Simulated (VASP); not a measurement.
# YTe in VASP: notebook

The runs below take YTe through electric field gradients, with PBEsol.

Everything below comes from runs of VASP 6.6.1. Logs are shortened: lines on timing, memory, paths and dates and some standing lists are left out, and cuts for length are marked.

### 1 The cell of the first run

It takes space group I4/mmm (No. 139, tetragonal). The conventional cell has a = 4.224 Å, b = 4.224 Å, c = 6.095 Å, α = 90.00°, β = 90.00°, γ = 90.00°. Y (site symmetry 4/mmm) has 6 Te at 2.99 to 3.05 Å within 3.9 Å. Te (site symmetry 4/mmm) has 6 Y at 2.99 to 3.05 Å within 3.9 Å.

### 2 Electric field gradients, PBEsol (equal xx and yy strain of -2 %)

Contents of INCAR:

```
SYSTEM = YTe
PREC     = Accurate       ! precision mode
ENCUT    = 520            ! plane-wave cutoff, eV
EDIFF    = 1E-8           ! SCF threshold, eV
ISMEAR   = -1             ! smearing method
SIGMA    = 0.05           ! smearing width, eV
LREAL    = .False.        ! projectors in reciprocal space
LASPH    = .True.         ! aspherical terms in the spheres
NELM     = 80             ! most SCF steps
ALGO     = Normal         ! electronic algorithm
ISIF     = 2              ! what is computed and relaxed
LWAVE    = .False.        ! write WAVECAR
LCHARG   = .False.        ! write CHGCAR
GGA      = PS             ! functional
LEFG     = .True.       
NBANDS   = 16             ! bands
```

Contents of KPOINTS:

```
regular mesh
0
Gamma
  12 12 12
  0 0 0
```

Contents of POSCAR:

```
YTe
1.0
    0.0000000000      2.9865500000      3.0475000000
    2.9865500000      0.0000000000      3.0475000000
    2.9865500000      2.9865500000      0.0000000000
Y Te
1 1
Direct
    0.0000000000      0.0000000000      0.0000000000
    0.5000000000      0.5000000000      0.5000000000
```

Potentials or basis: VASP PAW PBE potentials, release 64 (Y_sv, Te).

Command:

```sh
$ cat potpaw_PBE.64/Y_sv/POTCAR potpaw_PBE.64/Te/POTCAR > POTCAR
$ mpirun -np 1 vasp_std > vasp.out
```

OUTCAR:

```text
SYSTEM = YTe
   PREC = Accurate
   ENCUT = 520
   EDIFF = 1E-8
   ISMEAR = -1
   LREAL = .False.
   LASPH = .True.
   NELM = 80
   ISIF = 2
   GGA = PS

 ion  position               nearest neighbor table
   1  0.000  0.000  0.000-   2 2.99   2 2.99   2 2.99   2 2.99   2 3.05   2 3.05
   2  0.500  0.500  0.500-   1 2.99   1 2.99   1 2.99   1 2.99   1 3.05   1 3.05

  LATTYP: Found a body centered tetragonal cell.
 ALAT       =     4.2236195147
 C/A-ratio  =     1.4430750636

  Lattice vectors:

 A1 = (  -2.9865500000,   0.0000000000,   3.0475000000)
 A2 = (   2.9865500000,   0.0000000000,   3.0475000000)
 A3 = (   0.0000000000,   2.9865500000,  -3.0475000000)

Analysis of symmetry for initial positions (statically):
=====================================================================
 Subroutine PRICEL returns:
 Original cell was already a primitive cell.

 Routine SETGRP: Setting up the symmetry group for a
 body centered tetragonal supercell.

 Subroutine GETGRP returns: Found 16 space group operations
 (whereof 16 operations were pure point group operations)
 out of a pool of 16 trial point group operations.

The static configuration has the point symmetry D_4h.

Analysis of symmetry for dynamics (positions and initial velocities):
=====================================================================
 Subroutine PRICEL returns:
 Original cell was already a primitive cell.

 Routine SETGRP: Setting up the symmetry group for a
 body centered tetragonal supercell.

 Subroutine GETGRP returns: Found 16 space group operations
 (whereof 16 operations were pure point group operations)
 out of a pool of 16 trial point group operations.

The dynamic configuration has the point symmetry D_4h.

 Subroutine INISYM returns: Found 16 space group operations
 (whereof 16 operations are pure point group operations),
 and found     1 'primitive' translations

----------------------------------------------------------------------------------------

                                     Primitive cell

  volume of cell :      54.3642

  direct lattice vectors                    reciprocal lattice vectors
     0.000000000  2.986550000  3.047500000    -0.167417254  0.167417254  0.164068909
     2.986550000  0.000000000  3.047500000     0.167417254 -0.167417254  0.164068909
     2.986550000  2.986550000  0.000000000     0.167417254  0.167417254 -0.164068909

  length of vectors
     4.266935335  4.266935335  4.223619515     0.288054996  0.288054996  0.288054996

  position of ions in fractional coordinates (direct lattice)
     0.000000000  0.000000000  0.000000000
     0.500000000  0.500000000  0.500000000

  ion indices of the primitive-cell ions
   primitive index   ion index
                 1           1
                 2           2

----------------------------------------------------------------------------------------

 KPOINTS: regular mesh

Automatic generation of k-mesh.
 Grid dimensions read from file:
 generate k-points for:   12   12   12

 Generating k-lattice:

  Cartesian coordinates                     Fractional coordinates (reciprocal lattice)
    -0.013951438  0.013951438  0.013672409     0.083333333  0.000000000  0.000000000
     0.013951438 -0.013951438  0.013672409     0.000000000  0.083333333  0.000000000
     0.013951438  0.013951438 -0.013672409     0.000000000  0.000000000  0.083333333

  Length of vectors
     0.024004583  0.024004583  0.024004583

  Shift w.r.t. Gamma in fractional coordinates (k-lattice)
     0.000000000  0.000000000  0.000000000

 Subroutine IBZKPT returns following result:
 ===========================================

 Found    163 irreducible k-points:

 Following reciprocal coordinates:
            Coordinates               Weight
  0.000000  0.000000  0.000000      1.000000
  0.083333  0.000000  0.000000      8.000000
  0.166667  0.000000  0.000000      8.000000
  0.250000  0.000000  0.000000      8.000000
  0.333333  0.000000  0.000000      8.000000
  0.416667  0.000000  0.000000      8.000000
[... 16 lines left out ...]
  0.500000  0.166667  0.000000      8.000000
 -0.416667  0.166667  0.000000      8.000000
 [... further k-points ...]
   k-points           NKPTS =    163   k-points in BZ     NKDIM =    163   number of bands    NBANDS=     16
   number of dos      NEDOS =    301   number of ions     NIONS =      2
   total plane-waves  NPLWV =  32768
   dimension x,y,z NGX =    32 NGY =   32 NGZ =   32
   dimension x,y,z NGXF=    64 NGYF=   64 NGZF=   64
   ions per type =               1   1
   NGX,Y,Z   is equivalent  to a cutoff of  12.47, 12.47, 12.60 a.u.
   NGXF,Y,Z  is equivalent  to a cutoff of  24.94, 24.94, 25.19 a.u.
 SYSTEM =  YTe
   PREC   = accura    normal or accurate (medium, high low for compatibility)
   ISTART =      0    job   : 0-new  1-cont  2-samecut
   ICHARG =      2    charge: 1-file 2-atom 10-const
   ISPIN  =      1    spin polarized calculation?
   LNONCOLLINEAR =      F non collinear calculations
   LSORBIT =      F    spin-orbit coupling
   LASPH  =      T    aspherical Exc in radial PAW
   ENCUT  =  520.0 eV  38.22 Ry    6.18 a.u.   7.93  7.93  7.85*2*pi/ulx,y,z
   NELM   =     80;   NELMIN=  2; NELMDL= -5     # of ELM steps
   EDIFF  = 0.1E-07   stopping-criterion for ELM
   LREAL  =      F    real-space projection
   EDIFFG = 0.1E-06   stopping-criterion for IOM
   NSW    =      0    number of steps for IOM
   IBRION =     -1    ionic relax: 0-MD 1-quasi-New 2-CG
   NFREE  =      0    steps in history (QN), initial steepest desc. (CG)
   ISIF   =      2    stress and relaxation
   ISYM   =      2    0-nonsym 1-usesym 2-fastsym
   POTIM  = 0.5000    time-step for ionic-motion
   TEBEG  =    0.0;   TEEND  =   0.0 temperature during run
   PSTRESS=    0.0 pullay stress
   NELECT =      17.0000    total number of electrons
   NUPDOWN=      -1.0000    fix difference up-down
   EMIN   =  10.00;   EMAX   =-10.00  energy-range for DOS
   EFERMI =   0.00;   METHOD = LEGACY
   ISMEAR =    -1;   SIGMA  =   0.05  broadening in eV -4-tet -1-fermi 0-gaus
   EFERMI_NEDOS =   21; number of points for ismear=-14 and -15
   IALGO  =     38    algorithm
   IMIX   =      4    mixing-type and parameters
     AMIX     =   0.40;   BMIX     =  1.00
     AMIX_MAG =   1.60;   BMIX_MAG =  1.00
  volume/ion in A,a.u.               =      27.18       183.43
  Fermi-wavevector in a.u.,A,eV,Ry     =   1.111186  2.099837 16.799576  1.234734
  Thomas-Fermi vector in A             =   2.247746
   LORBIT       =      0    0 simple, 1 ext, 2 COOP (PROOUT), +10 PAW based schemes
   GGA     = PS    functional components
   LHFCALC =     F    Hartree Fock is set to
   AEXX    =    0.0000 exact exchange contribution
   IVDW    =     0    specifies the selected vdW correction
   LEPSILON=     F    determine dielectric tensor
   LRPA    =     F    only Hartree local field effects (RPA)
 non-spin polarized calculation
  energy-cutoff  :      520.00
  volume of cell :       54.36
 maximum number of plane-waves:      1479
   NGX = 15   NGY = 15   NGZ = 15

 number of electron      17.0000000 magnetization

 Free energy of the ion-electron system (eV)
  ---------------------------------------------------
  ext. energy  EPLUGINS =         0.00000000
  ---------------------------------------------------
  free energy    TOTEN  =       -13.07539722 eV

  energy without entropy =      -13.06866900  energy(sigma->0) =      -13.07203311

 E-fermi :   7.2314     XC(G=0): -10.2175

 val. band max:        7.1723047910   @ k =  -0.2500   0.2500   0.1667
 cond. band min:       7.2392060768   @ k =   0.1667   0.0000   0.0000
 fundamental gap:      0.0669012858
 Fermi energy:         7.2314481606

 k-point     1 :       0.0000    0.0000    0.0000
  band No.  band energies     occupation
      1     -36.3219      2.00000
      2     -16.3569      2.00000
      3     -16.3569      2.00000
      4     -16.3527      2.00000
      5      -6.1787      2.00000
      6       5.0665      2.00000
[... 8 lines left out ...]
     15      12.4277      0.00000
     16      17.7461      0.00000

 k-point     2 :       0.0833    0.0000    0.0000
  band No.  band energies     occupation
      1     -36.3214      2.00000
      2     -16.3681      2.00000
      3     -16.3571      2.00000
      4     -16.3544      2.00000
      5      -6.1088      2.00000
      6       4.5291      2.00000
[... 8 lines left out ...]
     15      12.6885      0.00000
     16      16.5949      0.00000

 k-point     3 :       0.1667    0.0000    0.0000
  band No.  band energies     occupation
      1     -36.3198      2.00000
      2     -16.4008      2.00000
      3     -16.3576      2.00000
      4     -16.3564      2.00000
      5      -5.9100      2.00000
      6       3.4782      2.00000
[... 8 lines left out ...]
     15      13.3009      0.00000
     16      15.4285      0.00000

 k-point     4 :       0.2500    0.0000    0.0000
  band No.  band energies     occupation
      1     -36.3176      2.00000
      2     -16.4451      2.00000
      3     -16.3589      2.00000
      4     -16.3583      2.00000
      5      -5.6158      2.00000
      6       2.4274      2.00000
[... 8 lines left out ...]
     15      13.6006      0.00000
     16      14.7815      0.00000
[... 324 lines left out ...]
 k-point    22 :       0.4167    0.1667    0.0000
  band No.  band energies     occupation
      1     -36.3138      2.00000
      2     -16.4849      2.00000
      3     -16.3800      2.00000
      4     -16.3748      2.00000
      5      -5.2050      2.00000
      6       1.5078      2.00000
[... 8 lines left out ...]
     15      12.9455      0.00000
     16      14.0469      0.00000

 k-point    23 :       0.5000    0.1667    0.0000
  band No.  band energies     occupation
      1     -36.3126      2.00000
      2     -16.5061      2.00000
      3     -16.3869      2.00000
      4     -16.3712      2.00000
      5      -5.0139      2.00000
      6       1.1661      2.00000
[... 8 lines left out ...]
     15      13.1199      0.00000
     16      14.0142      0.00000

 k-point    24 :      -0.4167    0.1667    0.0000
  band No.  band energies     occupation
      1     -36.3124      2.00000
      2     -16.5110      2.00000
      3     -16.3922      2.00000
      4     -16.3658      2.00000
      5      -4.9551      2.00000
      6       1.0603      2.00000
[... 8 lines left out ...]
     15      13.4364      0.00000
     16      14.0684      0.00000

 [... further k-points ...]
[... 5 lines left out ...]
  --------------------------------------------------------------------------------------
  -------------------------------------------------------------------------------------
  Total        1.3074729      1.3074729     -0.0021040      0.0000000      0.0000000     -0.0000000
  in kB       38.5327489     38.5327489     -0.0620063      0.0000000      0.0000000     -0.0000000
  external PRESSURE =      25.6678305 kB  Pullay stress =       0.0000000 kB

 VOLUME and BASIS-vectors are now :
 -----------------------------------------------------------------------------
  energy-cutoff  :      520.00
  volume of cell :       54.36
      direct lattice vectors                 reciprocal lattice vectors
     0.000000000  2.986550000  3.047500000    -0.167417254  0.167417254  0.164068909
     2.986550000  0.000000000  3.047500000     0.167417254 -0.167417254  0.164068909
     2.986550000  2.986550000  0.000000000     0.167417254  0.167417254 -0.164068909

 POSITION                                       TOTAL-FORCE (eV/Angst)
 -----------------------------------------------------------------------------------
      0.00000      0.00000      0.00000         0.000000     -0.000000      0.000000
      2.98655      2.98655      3.04750        -0.000000      0.000000     -0.000000
 -----------------------------------------------------------------------------------
    total drift:                                0.000000     -0.000000     -0.000000

  FREE ENERGIE OF THE ION-ELECTRON SYSTEM (eV)
  ---------------------------------------------------
  free  energy   TOTEN  =       -13.0753972228 eV

  energy  without entropy=      -13.0686690022  energy(sigma->0) =      -13.07203311

 Electric field gradients (V/A^2)
---------------------------------------------------------------------
 ion       V_xx      V_yy      V_zz      V_xy      V_xz      V_yz
---------------------------------------------------------------------
   1      -8.270    -8.270    16.540    -0.000    -0.000    -0.000
   2     -15.420   -15.420    30.840     0.000     0.000     0.000
---------------------------------------------------------------------

 Electric field gradients after diagonalization (V/A^2)
 (convention: |V_zz| > |V_xx| > |V_yy|)
----------------------------------------------------------------------
 ion       V_xx      V_yy      V_zz     asymmetry (V_yy - V_xx)/ V_zz
----------------------------------------------------------------------
   1      -8.270    -8.270    16.540       0.000
   2     -15.420   -15.420    30.840       0.000
----------------------------------------------------------------------

           NMR quadrupolar parameters

 Cq : quadrupolar parameter    Cq=e*Q*V_zz/h
 eta: asymmetry parameters     (V_yy - V_xx)/ V_zz
 Q  : nuclear electric quadrupole moment in mb (millibarn)
----------------------------------------------------------------------
 ion       Cq(MHz)       eta       Q (mb)
----------------------------------------------------------------------
   1       0.040       0.000       1.000
   2       0.075       0.000       1.000
----------------------------------------------------------------------
```

It took 52 s on 1 thread of Intel Xeon 6975P-C (Granite Rapids), shared host; peak memory 0.31 GiB.

Results:

| Item | Value |
| --- | --- |
| Free energy | -13.0754 eV |
| Pressure | 2.6 GPa |
| Band gap on the k mesh | zero (an odd number of electrons rules out a gap without spin polarisation) |
| Largest electric field gradient by atom | Y +16.5; Te +30.8 V/Å² |

Electric field gradients, principal values (V/Å²):
| atom | least | middle | greatest (by size) |
| --- | --- | --- | --- |
| 1 Y | -8.270 | -8.270 | 16.540 |
| 2 Te | -15.420 | -15.420 | 30.840 |

Caveat: the cell differs from its parent crystal (equal xx and yy strain of -2 %); without QUAD_EFG the Cq values of the log hold for a quadrupole moment of 1 mb, not for the nuclei; the PAW data sets were made with another functional, which shifts forces and pressure a little; spin-orbit coupling is left out, which moves the levels of the heavy elements.

(Part 1 of 3 ends here.)
